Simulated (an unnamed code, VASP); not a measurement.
**TaC in two plane-wave programs**

Aim: how closely do two programs agree when they are given the same cell, functional and k mesh? The structure shown is the end of the unnamed-code relaxation below.

Program: the unnamed code. Level of theory: plane waves, with VASP 6.6.1 beside it; LDA. Results are calculated unless marked as measured.

## (1) Set-up

It takes space group I4/mmm (No. 139, tetragonal). Conventional cell: a = 2.996 Å, b = 2.996 Å, c = 4.473 Å, α = 90.00°, β = 90.00°, γ = 90.00°. C has 6 Ta at 2.12 to 2.24 Å nearest. Ta has 6 C at 2.12 to 2.24 Å nearest. Farther neighbours are not listed.

## (2) the unnamed code: relaxation, LDA

The unnamed code runs on its PAW soft_1 files.

This run makes the geometry at which the two programs are then compared.

Input file input.yaml:

```yaml
crystal:
  lattice:
    - [0.0, 2.1186090029, 2.2269429216]
    - [2.1186090029, 0.0, 2.2269429216]
    - [2.1186090029, 2.1186090029, 0.0]
  atoms:
    - { symbol: C, position: [0.5, 0.5, 0.5] }
    - { symbol: Ta, position: [0.0, 0.0, 0.0] }
  conventional_axes: [[-1, 1, 1], [1, -1, 1], [1, 1, -1]]
kpoints:
  mp_grid: { grid: [16, 16, 16] }
hamiltonian:
  xc: lda
  pseudopotentials: { kind: paw, paw: { folder: soft_1 }, xc_functional: pbe }
scf:
  occupations: { method: methfessel_paxton, width: 0.2 }
output:
  forces: true
  stress: true
  eigenvalues: true
relax:
  adjacent_minimum: "off"
  f_tol: 0.001
  max_steps: 60
  cell: { stress_tol: 0.01, fix: [a, b, gamma] }
```

Run with:

```console
$ dft run input.yaml --threads 4 --pin off --max-ram 10240MiB --backend cpu --events-out ev --progress --plain --runs-dir out
```

Numbers of over 12 decimals in the logs are rounded to 6 here.

The program printed:

```text
Engine: dft, x86_64-unknown-linux-gnu
Pseudopotentials: kind: paw
Pseudopotential: C, paw, valence charge 4, recommended cutoff 420 eV (normal), soft_1/C.paw
Pseudopotential: Ta, paw, valence charge 13, recommended cutoff 420 eV (normal), soft_1/Ta.paw
Functional definition: SPW92
  exchange = slater_x
  correlation = pw_c
Crystal: 2 atoms, lattice volume = 19.991 Å³
Basis set: ecut = 420 eV, 371 PW (Γ)
Bands: 13, of which v1, the nominal top of the filled ones, is band 9 counted from 1 (8 counted from 0)
Symmetry: 16 space group operations
Space group: I4/mmm (ITA 139), of the structure as read, at distance tolerance 2.7e-5 Å
k-points: 349 of 4096
Non-local potential: C, projectors of the file, l = 0: 2, l = 1: 2, l = 2: 1
Non-local potential: Ta, projectors of the file, l = 0: 3, l = 1: 2, l = 2: 2, l = 3: 1
PAW form: soft (Blöchl's): semilocal exchange-correlation on the pseudo side does not see the compensation charge
PAW frozen core: C, regenerated for the run's functional, and the local potential with it (the file was generated under x = pbe(κ = 0.804, μ = 0.219515), c = pbe(β = 0.066725))
PAW frozen core: Ta, regenerated for the run's functional, and the local potential with it (the file was generated under x = pbe(κ = 0.804, μ = 0.219515), c = pbe(β = 0.066725))
PAW one-centre angular grid: C, 110 points (default); XC on 64 Gauss nodes
PAW one-centre angular grid: Ta, 590 points (default); XC on 64 Gauss nodes
Initial density: superposition of atomic densities (chi_scale 0.1, normalization cell, long waves kept (reshape's long-wave potential 0.00 eV rms))
Initial wavefunctions: pseudopotential atomic-orbital guess
Functional: x = slater, c = lda
SCF iter   1: F=—  HF=-9928.528810 eV  |F-HF|=—  |Δ(HF+E_count)|=         —  Δρ=1.21e-1  dr2=3.81e0  ethr=3.10e-3  ⟨swp⟩=5.0  Hψ=21909  notcnv=0
preconditioner: auto → none  [metal: Δε(μ)=0.016 eV  Ē_g=11.908 eV  σ=0.200 eV  W_gap=0.07  n_scr=8 (ndim 8)  ℏωp=24.9 eV  f_vac=0.000  D(μ)=0.38/eV (n_scr^D=0)  sad-step TF]
SCF iter   2: F=—  HF=-9927.985748 eV  |F-HF|=—  |Δ(HF+E_count)|=   5.43e-1  S|Δr|=    0.00e0  Δρ=8.18e-2  dr2=1.77e0  ethr=3.10e-3  ⟨swp⟩=2.0  Hψ=8291  notcnv=0  defer=91
SCF iter   3: F=—  HF=-9927.502673 eV  |F-HF|=—  |Δ(HF+E_count)|=   4.83e-1  S|Δr|=    0.00e0  Δρ=4.38e-3  dr2=1.83e-3  ethr=3.10e-3  ⟨swp⟩=2.2  Hψ=7600  notcnv=0  defer=91
SCF iter   4: F=—  HF=-9927.503533 eV  |F-HF|=—  |Δ(HF+E_count)|=   8.61e-4  S|Δr|=    0.00e0  Δρ=9.05e-4  dr2=9.19e-5  ethr=1.07e-5  ⟨swp⟩=2.8  Hψ=10287  notcnv=0  defer=87
SCF iter   5: F=—  HF=-9927.503570 eV  |F-HF|=—  |Δ(HF+E_count)|=   3.69e-5  S|Δr|=    0.00e0  Δρ=9.94e-5  dr2=1.05e-6  ethr=5.40e-7  ⟨swp⟩=2.1  Hψ=5280  notcnv=0  defer=87
SCF iter   6: F=-9927.503570 eV  HF=-9927.503570 eV  |F-HF|=4.21e-8  |Δ(HF+E_count)|=   4.19e-8  S|Δr|=    0.00e0  Δρ=1.49e-5  dr2=5.28e-8  ethr=5.88e-10  ⟨swp⟩=7.5  Hψ=22670  notcnv=0
SCF 1 converged in 6 iterations: F = -9927.503570 eV  dr2 = 5.28e-8
  greatest PAW one-centre occupation: 0.999 electrons in one spin orbital (limit 2), on the Ta atom at site 1 (counted from 0), in its partial waves of l = 0
relax step   1: F+E_penalty+E_count = -9927.50356986 eV  Δ(F+E_penalty+E_count) = +0.000e0 eV  max|allowed force component| = 3.944e-30 eV/Å  Δτ_max = 0.0000 Å  P = +32.551 GPa  Ω = 19.991 Å³  fix = [a, b, gamma]  reactions: a +47.170, b +47.170 GPa  (6 SCF iters, dr2 threshold 1.00e-7 eV, accepted)
[...]
relax step   2: F+E_penalty+E_count = -9927.50430885 eV  Δ(F+E_penalty+E_count) = -7.390e-4 eV  max|allowed force component| = 9.861e-30 eV/Å  Δτ_max = 0.0000 Å  P = +30.702 GPa  Ω = 20.085 Å³  energy of the carried Pulay correction = -1.359e-4 eV  fix = [a, b, gamma]  reactions: a +46.208, b +46.208 GPa  (4 SCF iters, dr2 threshold 2.00e-7 eV, accepted)
[...]
relax step   3: F+E_penalty+E_count = -9927.50432852 eV  Δ(F+E_penalty+E_count) = -1.968e-5 eV  max|allowed force component| = 4.339e-30 eV/Å  Δτ_max = 0.0000 Å  P = +30.858 GPa  Ω = 20.077 Å³  energy of the carried Pulay correction = -1.242e-4 eV  fix = [a, b, gamma]  reactions: a +46.290, b +46.290 GPa  (3 SCF iters, dr2 threshold 2.00e-7 eV, accepted)
[...]
relax step   4: F+E_penalty+E_count = -9927.50446318 eV  Δ(F+E_penalty+E_count) = -1.347e-4 eV  max|allowed force component| = 3.944e-30 eV/Å  Δτ_max = 0.0000 Å  P = +30.866 GPa  Ω = 20.077 Å³  fix = [a, b, gamma]  reactions: a +46.295, b +46.295 GPa  stress off target by 9.60e-3 GPa on what of the cell is left free  SCF on the basis re-selected at this cell (its energy is not comparable with the rows above)  (5 SCF iters)
basis re-selected at this cell: Δ(F+E_penalty+E_count) = -1.347e-4 eV, ΔP = +0.009 GPa vs the last step (what re-selecting the basis moved, of the pressure what is left beyond the Pulay correction that the steps carried, after the strain that the cell walked since its last selection, with what the two solves' SCF thresholds leave and, on support functions, any second-order correction that the steps lacked; it is no m [...]
SCF converged after 5 iterations
Stability not checked: this state was not tested for a lower state beside it, because cold or Methfessel-Paxton smearing, or corrected tetrahedra, fill the levels in a way that the test cannot read (fill_not_monotonic; see scf.lower_state_search)
Free energy (F): -9927.504463 eV
Harris-Foulkes:  -9927.504463 eV  (|F-HF|=1.82e-12)
Internal energy: -9927.503474 eV  (E = F + TS)
E sigma→0 (E₀):  -9927.504216 eV
Entropy (-TS):   -0.000989 eV (-0.495 meV/atom)
Fermi energy:    21.699318 eV
--- Per-component energies (eV) ---
  E_band       = -35.951795
  E_kinetic    = 489.216813
  E_local      = -494.656796  (includes V_loc(G=0)·N_el)
  E_nonlocal   = 19.497033
  E_hartree    = 181.922367
  E_xc         = -369.350678
  E_vxc        = -297.094519  (∫ρ·V_xc dr)
  E_paw        = -8150.887731  (= ΣΔE_a)
  E_vpaw       = -116.759169  (= ΣTr[D̂ρ^β])
  E_aug_tail   = 0.000109  (compensation charges beyond the density's cutoff)
  E_ewald      = -1603.566419
  E_core_change = 0.321830  (= ΣΔE_core)
  E_smearing   = -0.000989  (= −TS)
  E_closure    = -0.000000  (closes the sum)
  Σ components = -9927.504463   (vs F -9927.504463, Δ=0.00e0)
--- Forces (eV/Å), atoms counted from 1 ---
  atom   1  C      0.00000000     0.00000000    -0.00000000
  atom   2  Ta    -0.00000000    -0.00000000     0.00000000
  max |Σ_I F_I| component: 4.73e-30 eV/Å
--- Stress (GPa, compression-positive) ---
       46.294835       0.000000       0.000000
        0.000000      46.294835       0.000000
        0.000000       0.000000       0.009605
  P = ⅓ Tr σ = 30.8664 GPa (308.664 kbar)
--- Band table (eV; the first three rows and the last of 349) ---
  k-point 0: bands = [... 5 lower, 19.6970, 20.4206, 20.4206, 20.9323, 21.3175, 21.3175, 21.8931, 22.8667]
  k-point 1: bands = [... 5 lower, 19.4128, 19.7245, 20.1826, 20.6748, 20.8872, 21.6032, 22.8661, 23.7766]
  k-point 2: bands = [... 5 lower, 18.4473, 18.7766, 19.1971, 20.8258, 21.0604, 22.0635, 24.3064, 25.3041]
  k-point 348: bands = [... 5 lower, 16.6285, 16.7218, 20.2573, 20.2573, 24.6982, 26.3796, 26.3796, 29.2138]
--- Relaxed structure (3 steps of the walk, 3 accepted, 1 SCFs on fresh bases) ---
  F+E_penalty+E_count = -9927.50446318 eV   max|allowed force component| = 3.944e-30 eV/Å   (the final SCF, on the basis selected at the relaxed cell)
  cell:  # Å, volume = 20.0774 Å³
    - [0.0, 2.1186090029, 2.236532]
    - [2.1186090029, 0.0, 2.236532]
    - [2.1186090029, 2.1186090029, 0.0]
  atoms:
    - { symbol: C, position: [0.5, 0.5, 0.5] }
    - { symbol: Ta, position: [0, 0, 0] }
```

Wall time 8.1 s (4 threads of Intel Xeon at 2.70GHz, shared host); peak memory 0.45 GiB.

In the SCF lines HF is the Harris–Foulkes energy and dr2 the Hartree energy of the density residual, in eV; the loop may stop once dr2 is under the threshold and the program's other checks hold. Hψ counts applications of the Hamiltonian.

## (3) VASP: single point, LDA, pair 1

The same cell, functional (in two slightly different forms), mesh and smearing now go to VASP, with its own data sets.

Lines of VASP's logs that name or quote its potential files are left out.

Input file INCAR:

```
SYSTEM = TaC
PREC = Accurate
ENCUT = 600
EDIFF = 1E-06
NELM = 120
ISMEAR = 1
SIGMA = 0.2
LREAL = .FALSE.
ALGO = Normal
GGA = CA
NBANDS = 13
LASPH = .TRUE.
LORBIT = 11
LWAVE = .FALSE.
LCHARG = .FALSE.
ISIF = 2
GGA_COMPAT = .FALSE.
KPAR = 2
```

Input file POSCAR:

```
TaC
1.0
    0.0000000000      2.1186090029      2.2365317466
    2.1186090029      0.0000000000      2.2365317466
    2.1186090029      2.1186090029      0.0000000000
C Ta
1 1
Direct
    0.5000000000      0.5000000000      0.5000000000
    0.0000000000      0.0000000000      0.0000000000
```

Input file KPOINTS:

```
Automatic mesh
0
Gamma
16 16 16
0 0 0
```

PAW data sets: C and Ta_pv (LDA family, release 64).

Run with:

```console
$ mpirun -np 2 vasp_std
```

The program printed:

```text
[banner, memory and clock lines left out]
running    2 mpi-ranks, on    1 nodes
 distrk:  each k-point on    1 cores,    2 groups
 distr:  one band on    1 cores,    1 groups

 POSCAR found type information on POSCAR C Ta
 POSCAR found :  2 types and       2 ions
 LDA part: xc-table for (Slater(with rela. corr.)+CA(PZ))
 , standard interpolation
 POSCAR, INCAR and KPOINTS ok, starting setup
 FFT: planning ... GRIDC
 FFT: planning ... GRID_SOFT
 FFT: planning ... GRID
 WAVECAR not read
 entering main loop
       N       E                     dE             d eps       ncg     rms          rms(c)
DAV:   1     0.885195313743E+02    0.88520E+02   -0.87500E+03  9074   0.128E+03
DAV:   2    -0.245028296294E+02   -0.11302E+03   -0.10782E+03 10722   0.323E+02
DAV:   3    -0.275519996328E+02   -0.30492E+01   -0.30193E+01 11250   0.472E+01
DAV:   4    -0.275739857919E+02   -0.21986E-01   -0.21975E-01  9999   0.428E+00
DAV:   5    -0.275741386735E+02   -0.15288E-03   -0.15288E-03 11190   0.321E-01    0.295E+01
DAV:   6    -0.241138948537E+02    0.34602E+01   -0.89103E+00 10507   0.274E+01    0.113E+01
DAV:   7    -0.240799441766E+02    0.33951E-01   -0.45181E-01 10819   0.530E+00    0.700E+00
DAV:   8    -0.240484355627E+02    0.31509E-01   -0.79069E-02 10879   0.195E+00    0.109E+00
DAV:   9    -0.240440795533E+02    0.43560E-02   -0.11835E-02 10679   0.709E-01    0.138E-01
DAV:  10    -0.240440503024E+02    0.29251E-04   -0.57674E-04 10921   0.290E-01    0.395E-02
DAV:  11    -0.240440341772E+02    0.16125E-04   -0.47221E-05 11120   0.669E-02    0.940E-03
DAV:  12    -0.240440337139E+02    0.46335E-06   -0.32825E-06 10414   0.170E-02
   1 F= -.24044034E+02 E0= -.24043722E+02  d E =-.934814E-03
```

Parts of OUTCAR (step 3):

```text
ion  position               nearest neighbor table
   1  0.500  0.500  0.500-   2 2.12   2 2.12   2 2.12   2 2.12   2 2.24   2 2.24
   2  0.000  0.000  0.000-   1 2.12   1 2.12   1 2.12   1 2.12   1 2.24   1 2.24

  LATTYP: Found a body centered tetragonal cell.
 ALAT       =     2.9961655853
 C/A-ratio  =     1.4929293345

 Subroutine GETGRP returns: Found 16 space group operations
 (whereof 16 operations were pure point group operations)

The static configuration has the point symmetry D_4h.

 Found    349 irreducible k-points:

   k-points           NKPTS =    349   k-points in BZ     NKDIM =    349   number of bands    NBANDS=     13

   dimension x,y,z NGX =    28 NGY =   28 NGZ =   24
   dimension x,y,z NGXF=    56 NGYF=   56 NGZF=   48

   ENCUT  =  600.0 eV  44.10 Ry    6.64 a.u.   6.15  6.15  5.98*2*pi/ulx,y,z

   NELECT =      15.0000    total number of electrons

 k-points in reciprocal lattice and weights: Automatic mesh
   0.00000000  0.00000000  0.00000000       0.000
   0.06250000  0.00000000  0.00000000       0.002
   0.12500000  0.00000000  0.00000000       0.002
   0.18750000 -0.00000000  0.00000000       0.002
   0.25000000  0.00000000  0.00000000       0.002
   0.31250000  0.00000000  0.00000000       0.002
   0.37500000 -0.00000000  0.00000000       0.002
   0.43750000 -0.00000000  0.00000000       0.002
   0.50000000  0.00000000  0.00000000       0.001
[...]
-0.31250000  0.18750000  0.50000000       0.001
  -0.25000000  0.25000000  0.50000000       0.000

 average (electrostatic) potential at core
       1 -49.8761       2 -34.2412

 E-fermi :   9.3288

 k-point     1 :       0.0000    0.0000    0.0000
  band No.  band energies     occupation
    ...
      6       8.0291      2.00000
      7       8.0291      2.00000
      8       8.5844      2.00000
      9       8.9760      2.03171
     10       8.9760      2.03171
     11       9.4967      0.00099
     12      10.4714     -0.00000
     13      17.5096      0.00000

 k-point     2 :       0.0625    0.0000    0.0000
  band No.  band energies     occupation
    ...
      6       7.3474      2.00000
      7       7.8055      2.00000
      8       8.2966      2.00000
      9       8.5130      2.00000
     10       9.2501      1.61189
     11      10.4935     -0.00000
     12      11.4018     -0.00000
     13      17.7097      0.00000

 k-point     3 :       0.1250    0.0000    0.0000
  band No.  band energies     occupation
    ...
      5       6.0710      2.00000
      6       6.3982      2.00000
      7       6.8238      2.00000
      8       8.4399      2.00000
      9       8.6732      2.00004
     10       9.7087     -0.02181
     11      11.9442     -0.00000
     12      12.9432     -0.00000
     13      18.2357      0.00000

  Total        6.1037801      6.1037801      0.2371611      0.0000000      0.0000000     -0.0000000
  in kB      487.0827712    487.0827712     18.9255032      0.0000000      0.0000000     -0.0000000
  external PRESSURE =     331.0303486 kB  Pullay stress =       0.0000000 kB

  energy-cutoff  :      600.00
  volume of cell :       20.08
      direct lattice vectors                 reciprocal lattice vectors
     0.000000000  2.118609003  2.236531747    -0.236003906  0.236003906  0.223560430
     2.118609003  0.000000000  2.236531747     0.236003906 -0.236003906  0.223560430
     2.118609003  2.118609003  0.000000000     0.236003906  0.236003906 -0.223560430

 POSITION                                       TOTAL-FORCE (eV/Angst)
 -----------------------------------------------------------------------------------
      2.11861      2.11861      2.23653        -0.000000      0.000000      0.000000
      0.00000      0.00000      0.00000         0.000000     -0.000000     -0.000000
 -----------------------------------------------------------------------------------
    total drift:                                0.000000      0.000000      0.000000

  FREE ENERGIE OF THE ION-ELECTRON SYSTEM (eV)
  ---------------------------------------------------
  free  energy   TOTEN  =       -24.0440337139 eV

  energy  without entropy=      -24.0430988996  energy(sigma->0) =      -24.04372211

 total charge
# of ion       s       p       d       tot
------------------------------------------
    1        0.873   1.662   0.000   2.535
    2        0.330   6.339   2.584   9.253
--------------------------------------------------
tot          1.204   8.000   2.584  11.788

[... 3 further parts left out ...]
```

The run ends at a pressure of 33.10 GPa.

## (4) Differences

Known differences besides the potentials themselves: the two LDA forms differ slightly; the data sets hold 17 valence electrons in the unnamed code (on its PAW soft_1 files) and 15 in VASP; the cutoff is 420 eV in the unnamed code and 600 eV in VASP; VASP's log shows a relativistic correction to its local exchange, the unnamed code's none; the unnamed code's pressure holds a Pulay correction, VASP's none. Total energies have different zeros and are not compared.

Compared:

```
      quantity  unnamed  VASP  difference
pressure (GPa)   30.87  33.10       -2.24
```

## (5) the unnamed code: relaxation, LDA

This run makes the geometry at which the two programs are then compared. The cell compared in this pair holds 20.41 Å³, against 20.08 Å³ for the pair before.

The structure compared here is the end of the unnamed-code relaxation.

Edit input.yaml of step 2 so:

```diff
@@ -2,5 +2,5 @@
   lattice:
-    - [0.0, 2.1186090029, 2.2269429216]
-    - [2.1186090029, 0.0, 2.2269429216]
-    - [2.1186090029, 2.1186090029, 0.0]
+    - [0.0, 2.1406778467, 2.2186913313]
+    - [2.1406778467, 0.0, 2.2186913313]
+    - [2.1406778467, 2.1406778467, 0.0]
   atoms:
```

Run with:

```console
$ dft run input.yaml --threads 4 --pin off --max-ram 10240MiB --backend cpu --events-out ev --progress --plain --runs-dir out
```

The program printed:

```text
[...]
Crystal: 2 atoms, lattice volume = 20.334 Å³
Basis set: ecut = 420 eV, 403 PW (Γ)
Bands: 13, of which v1, the nominal top of the filled ones, is band 9 counted from 1 (8 counted from 0)
Symmetry: 16 space group operations
[...]
k-points: 349 of 4096
[...]
k-point 348: bands = [... 5 lower, 16.3404, 16.4634, 19.8013, 19.8013, 24.2478, 25.8979, 25.8979, 28.7689]
--- Relaxed structure (3 steps of the walk, 3 accepted, 1 SCFs on fresh bases) ---
[...]
cell:  # Å, volume = 20.4099 Å³
    - [0.0, 2.1406778467, 2.226943]
    - [2.1406778467, 0.0, 2.226943]
    - [2.1406778467, 2.1406778467, 0.0]
  atoms:
    - { symbol: C, position: [0.5, 0.5, 0.5] }
    - { symbol: Ta, position: [0, 0, 0] }
[key lines of the parts left out:]
SCF converged after 4 iterations
Free energy (F): -9927.608154 eV
Fermi energy:    21.316465 eV
P = ⅓ Tr σ = 22.1077 GPa (221.077 kbar)
```

It took 9 s on 4 threads of Intel Xeon at 2.70GHz, shared host; peak memory 0.45 GiB.

## (6) VASP: single point, LDA, pair 2

The same cell, functional (in two slightly different forms), mesh and smearing now go to VASP, with its own data sets.

INCAR is that of step 3.

Input file POSCAR:

```
TaC
1.0
    0.0000000000      2.1406778467      2.2269429216
    2.1406778467      0.0000000000      2.2269429216
    2.1406778467      2.1406778467      0.0000000000
C Ta
1 1
Direct
    0.5000000000      0.5000000000      0.5000000000
    0.0000000000      0.0000000000      0.0000000000
```

KPOINTS is that of step 3.

Run with:

```console
$ mpirun -np 2 vasp_std
```

The program printed:

```text
[... set-up lines as in an earlier step ...]
 entering main loop
       N       E                     dE             d eps       ncg     rms          rms(c)
DAV:   1     0.869683699396E+02    0.86968E+02   -0.86910E+03  9082   0.127E+03
DAV:   2    -0.247052246738E+02   -0.11167E+03   -0.10690E+03 10684   0.321E+02
DAV:   3    -0.276446105778E+02   -0.29394E+01   -0.29078E+01 11320   0.466E+01
DAV:   4    -0.276664055905E+02   -0.21795E-01   -0.21768E-01  9964   0.425E+00
[...]
DAV:  10    -0.241532310671E+02    0.23293E-04   -0.62183E-04 10833   0.301E-01    0.376E-02
DAV:  11    -0.241532069546E+02    0.24112E-04   -0.64961E-05 11078   0.738E-02    0.899E-03
DAV:  12    -0.241532068031E+02    0.15150E-06   -0.44194E-06 10306   0.196E-02
   1 F= -.24153207E+02 E0= -.24152946E+02  d E =-.782797E-03
```

(Part 1 of 2 ends here.)

[Lines on the potential files, build, host, timing and source positions are cut from VASP's logs without a mark.]

[Logs are printed without paths, hosts, clocks, repeated set-up lines and the standing remarks that a program may print on its own settings, such as how far it seeks lower states.]

[Hosts, paths, dates, database ids (printed as entryN), source tags and the programs' standing remarks are cut or masked in the printed files.]

[VASP runs that did not converge can be left out without a line of their own.]
